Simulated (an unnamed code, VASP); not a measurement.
**InP: VASP beside the unnamed code**

Aim: how closely do two programs agree when they are given the same cell, functional and k mesh? Of the first pair: The structure shown is the start of the unnamed-code relaxation below; VASP solves that cell, so the two are compared at the walk's first step.

Calculated with the unnamed code; plane waves, with VASP 6.6.1 beside it; PBE.

### 1. Starting point

It takes space group R3m (No. 160, trigonal). The conventional cell has a = 4.341 Å, b = 4.341 Å, c = 10.213 Å, α = 90.00°, β = 90.00°, γ = 120.00°. Nearest to P lie 4 In at 2.58 to 2.64 Å. In has 4 P at 2.58 to 2.64 Å nearest. Farther neighbours are not listed.

### 2. The unnamed code: relaxation, PBE

The unnamed code runs on its PAW soft_1 files.

The two programs are compared at the cell with which this relaxation starts, whose forces are those of its first step.

input.yaml reads:

```yaml
crystal:
  lattice:
    - [-0.080691415, 2.9885641402, 2.9885641402]
    - [2.9885641402, -0.080691415, 2.9885641402]
    - [2.9885641402, 2.9885641402, -0.080691415]
  atoms:
    - { symbol: P, position: [0.7484463009, 0.7484463009, 0.7484463009] }
    - { symbol: In, position: [0.0015536991, 0.0015536991, 0.0015536991] }
  conventional_axes: [[-1, 1, 0], [0, -1, 1], [1, 1, 1]]
kpoints:
  mp_grid: { grid: [20, 20, 20] }
hamiltonian:
  xc: pbe
  pseudopotentials: { kind: paw, paw: { folder: soft_1 } }
scf:
  occupations: { method: gaussian, width: 0.02 }
output:
  forces: true
  stress: true
  eigenvalues: true
relax:
  adjacent_minimum: "off"
  f_tol: 0.001
  max_steps: 60
  cell: { stress_tol: 0.01, fix: [a, b, gamma] }
```

Started as:

```bash
$ dft run input.yaml --threads 4 --pin off --max-ram 10240MiB --backend cpu --events-out ev --progress --plain --runs-dir out
```

Numbers of over 12 decimals in the logs are rounded to 6 here.

The log of the run:

```text
Engine: dft, aarch64-unknown-linux-gnu
Pseudopotentials: kind: paw
Pseudopotential: P, paw, valence charge 5, recommended cutoff 420 eV (normal), soft_1/P.paw
Pseudopotential: In, paw, valence charge 13, recommended cutoff 420 eV (normal), soft_1/In.paw
Functional definition: PBE
  parameter kappa = 0.804
  parameter beta = 0.066725
  exchange = pbe_x(kappa = kappa, mu = beta*pi^2/3)
  correlation = pbe_c(beta = beta)
Crystal: 2 atoms, lattice volume = 55.546 Å³
Basis set: ecut = 420 eV, 1061 PW (Γ), exchange–correlation on 60×60×60 points (8 copies of the dense FFT grid, shifted against one another)
Bands: 13, of which v1, the nominal top of the filled ones, is band 9 counted from 1 (8 counted from 0)
Symmetry: 6 space group operations
Space group: R3m (ITA 160), of the structure as read, at distance tolerance 3.8e-5 Å
k-points: 781 of 8000 (time reversal used)
Non-local potential: P, projectors of the file, l = 0: 2, l = 1: 2, l = 2: 1
Non-local potential: In, projectors of the file, l = 0: 2, l = 1: 2, l = 2: 2, l = 3: 1
PAW form: soft (Blöchl's): semilocal exchange-correlation on the pseudo side does not see the compensation charge
PAW one-centre angular grid: P, 110 points (default); XC on 64 Gauss nodes
PAW one-centre angular grid: In, 590 points (default); XC on 64 Gauss nodes
Initial density: superposition of atomic densities (chi_scale 0.1, normalization cell, long waves kept (reshape's long-wave potential 0.00 eV rms))
Initial wavefunctions: pseudopotential atomic-orbital guess
Functional: x = pbe(κ = 0.804, μ = 0.219515), c = pbe(β = 0.066725)
SCF iter   1: F=—  HF=-6354.232176 eV  |F-HF|=—  |Δ(HF+E_count)|=         —  Δρ=3.11e-2  dr2=8.00e-1  ethr=3.10e-3  ⟨swp⟩=6.7  Hψ=70979  notcnv=0
preconditioner: auto → none  [insulator: Δε(μ)=0.396 eV  Ē_g=14.119 eV  σ=0.020 eV  W_gap=1.00  n_scr=14 (ndim 8)  ℏωp=21.1 eV  f_vac=0.000  D(μ)=0.00/eV (n_scr^D=0)  ε∞_Penn≈3.2]
SCF iter   2: F=—  HF=-6354.052000 eV  |F-HF|=—  |Δ(HF+E_count)|=   1.80e-1  Δρ=1.49e-2  dr2=9.77e-2  ethr=3.10e-3  ⟨swp⟩=3.2  Hψ=23761  notcnv=0
SCF iter   3: F=—  HF=-6354.040689 eV  |F-HF|=—  |Δ(HF+E_count)|=   1.13e-2  Δρ=5.98e-3  dr2=1.61e-2  ethr=5.43e-4  ⟨swp⟩=2.4  Hψ=16835  notcnv=0
SCF iter   4: F=—  HF=-6354.040476 eV  |F-HF|=—  |Δ(HF+E_count)|=   2.13e-4  Δρ=8.67e-4  dr2=2.76e-4  ethr=8.96e-5  ⟨swp⟩=3.4  Hψ=20616  notcnv=0
SCF iter   5: F=—  HF=-6354.040438 eV  |F-HF|=—  |Δ(HF+E_count)|=   3.80e-5  Δρ=2.30e-4  dr2=1.37e-5  ethr=1.54e-6  ⟨swp⟩=2.0  Hψ=18049  notcnv=0
SCF iter   6: F=—  HF=-6354.040449 eV  |F-HF|=—  |Δ(HF+E_count)|=   1.15e-5  Δρ=3.08e-5  dr2=5.07e-7  ethr=7.62e-8  ⟨swp⟩=2.1  Hψ=13843  notcnv=0
SCF iter   7: F=-6354.040449 eV  HF=-6354.040449 eV  |F-HF|=4.56e-10  |Δ(HF+E_count)|=   1.29e-8  Δρ=7.49e-6  dr2=2.86e-8  ethr=5.56e-10  ⟨swp⟩=7.9  Hψ=55491  notcnv=0
SCF 1 converged in 7 iterations: F = -6354.040449 eV  dr2 = 2.86e-8
  greatest PAW one-centre occupation: 0.982 electrons in one spin orbital (limit 2), on the In atom at site 1 (counted from 0), in its partial waves of l = 2
relax step   1: F+E_penalty+E_count = -6354.04044922 eV  Δ(F+E_penalty+E_count) = +0.000e0 eV  max|allowed force component| = 3.198e-2 eV/Å  Δτ_max = 0.0000 Å  P = -2.522 GPa  Ω = 55.546 Å³  fix = [a, b, gamma]  reactions: a -3.625, b -3.625 GPa  (7 SCF iters, dr2 threshold 1.00e-7 eV, accepted)
[...]
relax step   2: F+E_penalty+E_count = -6354.04105399 eV  Δ(F+E_penalty+E_count) = -6.048e-4 eV  max|allowed force component| = 1.533e-2 eV/Å  Δτ_max = 0.0102 Å  P = -2.226 GPa  Ω = 55.165 Å³  energy of the carried Pulay correction = +3.937e-5 eV  fix = [a, b, gamma]  reactions: a -3.381, b -3.381 GPa  (4 SCF iters, dr2 threshold 2.00e-7 eV, accepted)
[...]
relax step   3: F+E_penalty+E_count = -6354.04114937 eV  Δ(F+E_penalty+E_count) = -9.537e-5 eV  max|allowed force component| = 8.111e-4 eV/Å  Δτ_max = 0.0030 Å  P = -2.304 GPa  Ω = 55.265 Å³  energy of the carried Pulay correction = +2.895e-5 eV  fix = [a, b, gamma]  reactions: a -3.451, b -3.451 GPa  (4 SCF iters, dr2 threshold 1.74e-8 eV, accepted)
[...]
relax step   4: F+E_penalty+E_count = -6354.04112080 eV  Δ(F+E_penalty+E_count) = +2.857e-5 eV  max|allowed force component| = 8.280e-4 eV/Å  Δτ_max = 0.0000 Å  P = -2.304 GPa  Ω = 55.265 Å³  fix = [a, b, gamma]  reactions: a -3.452, b -3.452 GPa  stress off target by 9.25e-3 GPa on what of the cell is left free  SCF on the basis re-selected at this cell (its energy is not comparable with the rows above)  (6 SCF iters)
basis re-selected at this cell: Δ(F+E_penalty+E_count) = +2.857e-5 eV, ΔP = -0.000 GPa vs the last step (what re-selecting the basis moved, of the pressure what is left beyond the Pulay correction that the steps carried, after the strain that the cell walked since its last selection, with what the two solves' SCF thresholds leave and, on support functions, any second-order correction that the steps lacked; it is no m [...]
SCF converged after 6 iterations
Free energy (F): -6354.041121 eV
Harris-Foulkes:  -6354.041121 eV  (|F-HF|=1.82e-12)
Internal energy: -6354.041121 eV  (E = F + TS)
E sigma→0 (E₀):  -6354.041121 eV
Fermi energy:    6.072118 eV
--- Per-component energies (eV) ---
  E_band       = -68.210126
  E_kinetic    = 284.728463
  E_local      = -1386.818945  (includes V_loc(G=0)·N_el)
  E_nonlocal   = 359.438541
  E_hartree    = 554.334409
  E_xc         = -214.244210
  E_vxc        = -148.336724  (∫ρ·V_xc dr)
  E_paw        = -4768.200055  (= ΣΔE_a)
  E_vpaw       = -285.890427  (= ΣTr[D̂ρ^β])
  E_aug_tail   = 0.000144  (compensation charges beyond the density's cutoff)
  E_ewald      = -1183.279466
  E_smearing   = -0.000000  (= −TS)
  E_closure    = -0.000000  (closes the sum)
  Σ components = -6354.041121   (vs F -6354.041121, Δ=0.00e0)
--- Forces (eV/Å), atoms counted from 1 ---
  atom   1  P      0.00082792     0.00082792     0.00082792
  atom   2  In    -0.00082806    -0.00082806    -0.00082806
  max |Σ_I F_I| component: 1.35e-7 eV/Å
--- Stress (GPa, compression-positive) ---
       -2.304100       1.147423       1.147423
        1.147423      -2.304100       1.147423
        1.147423       1.147423      -2.304100
  P = ⅓ Tr σ = -2.3041 GPa (-23.041 kbar)
--- Band table (eV; the first three rows and the last of 781) ---
  k-point 0: bands = [... 5 lower, -5.0159, 5.8285, 5.8285, 5.9620, 6.1480, 9.8377, 9.8377, 10.3254]
  k-point 1: bands = [... 5 lower, -4.9917, 5.2913, 5.8027, 5.9918, 6.5580, 9.8562, 9.8825, 10.3493]
  k-point 2: bands = [... 5 lower, -4.9199, 4.6131, 5.7307, 5.9173, 7.0142, 9.9255, 10.0071, 10.4338]
  k-point 780: bands = [... 5 lower, -3.4395, 0.7207, 4.9052, 4.9052, 6.8352, 10.4894, 10.4894, 12.7508]
--- Relaxed structure (3 steps of the walk, 3 accepted, 1 SCFs on fresh bases) ---
  F+E_penalty+E_count = -6354.04112080 eV   max|allowed force component| = 8.280e-4 eV/Å   (the final SCF, on the basis selected at the relaxed cell)
  cell:  # Å, volume = 55.2654 Å³
    - [-0.090634, 2.978621, 2.978621]
    - [2.978621, -0.090634, 2.978621]
    - [2.978621, 2.978621, -0.090634]
  atoms:
    - { symbol: P, position: [0.747738, 0.747738, 0.747738] }
    - { symbol: In, position: [0.00226178, 0.00226178, 0.00226178] }
```

Wall time 48 s (4 threads of Arm Neoverse V2, shared host); peak memory 0.95 GiB.

### 3. VASP: single point, PBE, start cell, pair 1

The same cell, functional, mesh and smearing now go to VASP, with its own data sets.

Lines of VASP's logs that name or quote its potential files are left out.

INCAR reads:

```
SYSTEM = InP
PREC = Accurate
ENCUT = 400
EDIFF = 1E-06
NELM = 120
ISMEAR = 0
SIGMA = 0.02
LREAL = .FALSE.
ALGO = Normal
GGA = PE
NBANDS = 15
LORBIT = 11
LWAVE = .FALSE.
LCHARG = .FALSE.
ISIF = 2
LASPH = .TRUE.
GGA_COMPAT = .FALSE.
EFERMI = MIDGAP
KPAR = 2
```

POSCAR reads:

```
InP
1.0
   -0.0806910000      2.9885640000      2.9885640000
    2.9885640000     -0.0806910000      2.9885640000
    2.9885640000      2.9885640000     -0.0806910000
P In
1 1
Direct
    0.7484462227      0.7484462227      0.7484462227
    0.0015536501      0.0015536501      0.0015536501
```

KPOINTS reads:

```
Automatic mesh
0
Gamma
20 20 20
0 0 0
```

Potentials, in the order of the species: P and In_d (PBE family, release 64).

Started as:

```bash
$ mpirun -np 2 vasp_std
```

The log of the run:

```text
[banner, memory and clock lines left out]
running    2 mpi-ranks, on    1 nodes
 distrk:  each k-point on    1 cores,    2 groups
 distr:  one band on    1 cores,    1 groups

 POSCAR found type information on POSCAR P In
 POSCAR found :  2 types and       2 ions
 LDA part: xc-table for (Slater+PW92), standard interpolation
 POSCAR, INCAR and KPOINTS ok, starting setup
 FFT: planning ... GRIDC
 FFT: planning ... GRID_SOFT
 FFT: planning ... GRID
 WAVECAR not read
 entering main loop
       N       E                     dE             d eps       ncg     rms          rms(c)
DAV:   1     0.103127206135E+03    0.10313E+03   -0.72900E+03 23625   0.107E+03
DAV:   2    -0.164088697301E+01   -0.10477E+03   -0.10079E+03 25600   0.273E+02
DAV:   3    -0.856668776209E+01   -0.69258E+01   -0.68906E+01 30465   0.748E+01
DAV:   4    -0.874884310487E+01   -0.18216E+00   -0.18210E+00 29935   0.136E+01
DAV:   5    -0.875723441344E+01   -0.83913E-02   -0.83911E-02 35572   0.239E+00    0.487E+00
DAV:   6    -0.838955522363E+01    0.36768E+00   -0.65003E-01 37086   0.123E+01    0.295E+00
DAV:   7    -0.837032811759E+01    0.19227E-01   -0.14288E-01 32659   0.277E+00    0.116E+00
DAV:   8    -0.837113382478E+01   -0.80571E-03   -0.12277E-02 30264   0.133E+00    0.247E-01
DAV:   9    -0.837186417312E+01   -0.73035E-03   -0.15525E-03 30143   0.463E-01    0.154E-01
DAV:  10    -0.837196790661E+01   -0.10373E-03   -0.17483E-04 34987   0.114E-01    0.967E-02
DAV:  11    -0.837204587702E+01   -0.77970E-04   -0.91906E-05 27931   0.694E-02    0.201E-02
DAV:  12    -0.837204841797E+01   -0.25409E-05   -0.10201E-05 31676   0.448E-02    0.122E-02
DAV:  13    -0.837204894125E+01   -0.52328E-06   -0.11162E-06 23554   0.654E-03
   1 F= -.83720489E+01 E0= -.83720489E+01  d E =-.654031E-11
```

Hardware: 2 MPI ranks of AMD EPYC 9R14 (Zen 4), shared host.

Parts of OUTCAR (step 3):

```text
ion  position               nearest neighbor table
   1  0.748  0.748  0.748-   2 2.58   2 2.64   2 2.64   2 2.64
   2  0.002  0.002  0.002-   1 2.58   1 2.64   1 2.64   1 2.64

  LATTYP: Found a trigonal (rhomboedric) cell.
 ALAT       =     4.2272379400
 COS(alpha) =     0.4728277316

 Subroutine GETGRP returns: Found  6 space group operations
 (whereof  6 operations were pure point group operations)

The static configuration has the point symmetry C_3v.

 Found    781 irreducible k-points:

   k-points           NKPTS =    781   k-points in BZ     NKDIM =    781   number of bands    NBANDS=     15

   dimension x,y,z NGX =    28 NGY =   28 NGZ =   28
   dimension x,y,z NGXF=    56 NGYF=   56 NGZF=   56

   ENCUT  =  400.0 eV  29.40 Ry    5.42 a.u.   6.89  6.89  6.89*2*pi/ulx,y,z

   NELECT =      18.0000    total number of electrons

 k-points in reciprocal lattice and weights: Automatic mesh
   0.00000000  0.00000000  0.00000000       0.000
   0.05000000 -0.00000000 -0.00000000       0.001
   0.10000000  0.00000000 -0.00000000       0.001
   0.15000000 -0.00000000 -0.00000000       0.001
   0.20000000  0.00000000 -0.00000000       0.001
   0.25000000  0.00000000  0.00000000       0.001
   0.30000000 -0.00000000 -0.00000000       0.001
   0.35000000  0.00000000 -0.00000000       0.001
   0.40000000 -0.00000000 -0.00000000       0.001
[...]
-0.45000000  0.50000000  0.45000000       0.001
   0.50000000  0.50000000  0.50000000       0.000

 average (electrostatic) potential at core
       1 -83.6946       2 -96.5749

 E-fermi :   4.3089

 k-point     1 :       0.0000    0.0000    0.0000
  band No.  band energies     occupation
    ...
      5      -9.7474      2.00000
      6      -6.7185      2.00000
      7       4.1143      2.00000
      8       4.1143      2.00000
      9       4.2115      2.00000
     10       4.3843      0.00000
     11       8.1167      0.00000
     12       8.1167      0.00000
     13       8.5611      0.00000
     14      12.3235      0.00000
    ...

 k-point     2 :       0.0500   -0.0000   -0.0000
  band No.  band energies     occupation
    ...
      5      -9.7473      2.00000
      6      -6.6945      2.00000
      7       3.5658      2.00000
      8       4.0887      2.00000
      9       4.2334      2.00000
     10       4.8140      0.00000
     11       8.1332      0.00000
     12       8.1607      0.00000
     13       8.5865      0.00000
     14      12.4628      0.00000
    ...

 k-point     3 :       0.1000    0.0000   -0.0000
  band No.  band energies     occupation
    ...
      5      -9.7471      2.00000
      6      -6.6232      2.00000
      7       2.8903      2.00000
      8       4.0173      2.00000
      9       4.1587      2.00000
     10       5.2688      0.00000
     11       8.1985      0.00000
     12       8.2825      0.00000
     13       8.6743      0.00000
     14      12.8065      0.00000
    ...

  Total       -0.8966032     -0.8966032     -0.8966032      0.3826379      0.3826379      0.3826379
  in kB      -25.8615924    -25.8615924    -25.8615924     11.0367935     11.0367935     11.0367935
  external PRESSURE =     -25.8615924 kB  Pullay stress =       0.0000000 kB

  energy-cutoff  :      400.00
  volume of cell :       55.55
      direct lattice vectors                 reciprocal lattice vectors
    -0.080691000  2.988564000  2.988564000    -0.160676662  0.165135302  0.165135302
     2.988564000 -0.080691000  2.988564000     0.165135302 -0.160676662  0.165135302
     2.988564000  2.988564000 -0.080691000     0.165135302  0.165135302 -0.160676662

 POSITION                                       TOTAL-FORCE (eV/Angst)
 -----------------------------------------------------------------------------------
      4.41317      4.41317      4.41317        -0.031137     -0.031137     -0.031137
      0.00916      0.00916      0.00916         0.031137      0.031137      0.031137
 -----------------------------------------------------------------------------------
    total drift:                                0.000378      0.000378      0.000379

  FREE ENERGIE OF THE ION-ELECTRON SYSTEM (eV)
  ---------------------------------------------------
  free  energy   TOTEN  =        -8.3720489413 eV

  energy  without entropy=       -8.3720489412  energy(sigma->0) =       -8.37204894

 total charge
# of ion       s       p       d       tot
------------------------------------------
    1        1.040   1.439   0.000   2.479
    2        0.827   0.670   9.887  11.383
--------------------------------------------------
tot          1.867   2.108   9.887  13.862

[... 3 further parts left out ...]
```

The gap is read on the k-mesh alone, so it is an upper bound where the band edges lie off the mesh.

### 4. Differences

Known differences besides the potentials themselves: the cutoff is 420 eV in the unnamed code and 400 eV in VASP. Total energies have different zeros and are not compared.

Forces (eV/Å; atoms numbered as in POSCAR):

| atom | unnamed code x, y, z | VASP x, y, z |
| --- | --- | --- |
| P1 | -0.032, -0.032, -0.032 | -0.031, -0.031, -0.031 |
| In2 | 0.032, 0.032, 0.032 | 0.031, 0.031, 0.031 |

The forces differ by 0.8 meV/Å r.m.s., which is 2.7 % of the r.m.s. force of 0.031 eV/Å (both taken over all components).

### 5. The unnamed code: relaxation, PBE

This run makes the geometry at which the two programs are then compared. The cell compared in this pair holds 55.27 Å³, against 55.55 Å³ for the pair before.

The structure compared here is the end of the unnamed-code relaxation.

This is the run of step 2 again, met here at its other cell.

### 6. VASP: single point, PBE, cell relaxed in part, pair 2

The same cell, functional, mesh and smearing now go to VASP, with its own data sets.

INCAR, as its differences from that of step 3:

```diff
@@ -2,3 +2,3 @@
 PREC = Accurate
-ENCUT = 400
+ENCUT = 500
 EDIFF = 1E-06
```

POSCAR reads:

```
InP
1.0
   -0.0906342527      2.9786213025      2.9786213025
    2.9786213025     -0.0906342527      2.9786213025
    2.9786213025      2.9786213025     -0.0906342527
P In
1 1
Direct
    0.7477382241      0.7477382241      0.7477382241
    0.0022617759      0.0022617759      0.0022617759
```

KPOINTS is that of step 3.

Started as:

```bash
$ mpirun -np 2 vasp_std
```

The log of the run:

```text
[... set-up lines as in an earlier step ...]
 entering main loop
       N       E                     dE             d eps       ncg     rms          rms(c)
DAV:   1     0.111372905045E+03    0.11137E+03   -0.82336E+03 23563   0.126E+03
DAV:   2    -0.876025044010E+00   -0.11225E+03   -0.10786E+03 25432   0.301E+02
DAV:   3    -0.854227032766E+01   -0.76662E+01   -0.76180E+01 30668   0.793E+01
DAV:   4    -0.874988032288E+01   -0.20761E+00   -0.20753E+00 29317   0.146E+01
[...]
DAV:  11    -0.837265144497E+01   -0.77297E-04   -0.86218E-05 27910   0.666E-02    0.182E-02
DAV:  12    -0.837265469188E+01   -0.32469E-05   -0.11445E-05 31956   0.480E-02    0.123E-02
DAV:  13    -0.837265522686E+01   -0.53498E-06   -0.11401E-06 22924   0.689E-03
   1 F= -.83726552E+01 E0= -.83726552E+01  d E =-.283278E-11
```

OUTCAR, selected parts (step 6):

```text
  Total       -0.8115733     -0.8115733     -0.8115733      0.3959372      0.3959372      0.3959372
  in kB      -23.5280067    -23.5280067    -23.5280067     11.4784612     11.4784612     11.4784612
  external PRESSURE =     -23.5280067 kB  Pullay stress =       0.0000000 kB

 POSITION                                       TOTAL-FORCE (eV/Angst)
 -----------------------------------------------------------------------------------
      4.38669      4.38669      4.38669         0.001724      0.001724      0.001724
      0.01327      0.01327      0.01327        -0.001724     -0.001724     -0.001724
 -----------------------------------------------------------------------------------
    total drift:                               -0.000016     -0.000016     -0.000017

  FREE ENERGIE OF THE ION-ELECTRON SYSTEM (eV)
  ---------------------------------------------------
  free  energy   TOTEN  =        -8.3726552269 eV

  energy  without entropy=       -8.3726552269  energy(sigma->0) =       -8.37265523

[... 1 part as in an earlier step ...]

[... 2 further parts left out ...]
[key lines of the parts left out:]
E-fermi :   4.3892
```

The run ends at a pressure of -2.35 GPa, with forces up to 0.0030 eV/Å.

### 7. Side by side

What differs besides the data sets and the points named for the pairs above, as far as they apply: the cutoff is 420 eV in the unnamed code and 500 eV in VASP; the unnamed code's pressure holds a Pulay correction, VASP's none. Total energies have different zeros and are not compared.

The two programs side by side:

| quantity | unnamed code | VASP | difference |
| --- | --- | --- | --- |
| pressure (GPa) | -2.30 | -2.35 | +0.05 |
| gap on the k mesh (eV) | 0.156 | 0.155 | +0.001 |

A gap on the mesh is an upper bound, since the band edges may lie between its points.

### 8. What came out

- r.m.s. force difference (single point, PBE, start cell, pair 1): 0.84 meV/Å
- difference in gap on the k mesh (single point, PBE, cell relaxed in part, pair 2): 8.6e-4 eV

**Reading.** The r.m.s. force difference is 0.84 meV/Å (single point, PBE, start cell, pair 1), within the 12 meV/Å picked in this series as the mark of a large difference. How closely two codes agree says nothing of how well the functional describes the real material.

[Lines on the potential files, build, host, timing and source positions are cut from VASP's logs without a mark.]

[Logs are printed without paths, hosts, clocks, repeated set-up lines and the standing remarks that a program may print on its own settings, such as how far it seeks lower states.]

[Hosts, paths, dates, database ids (printed as entryN), source tags and the programs' standing remarks are cut or masked in the printed files.]

[VASP runs that did not converge can be left out without a line of their own.]
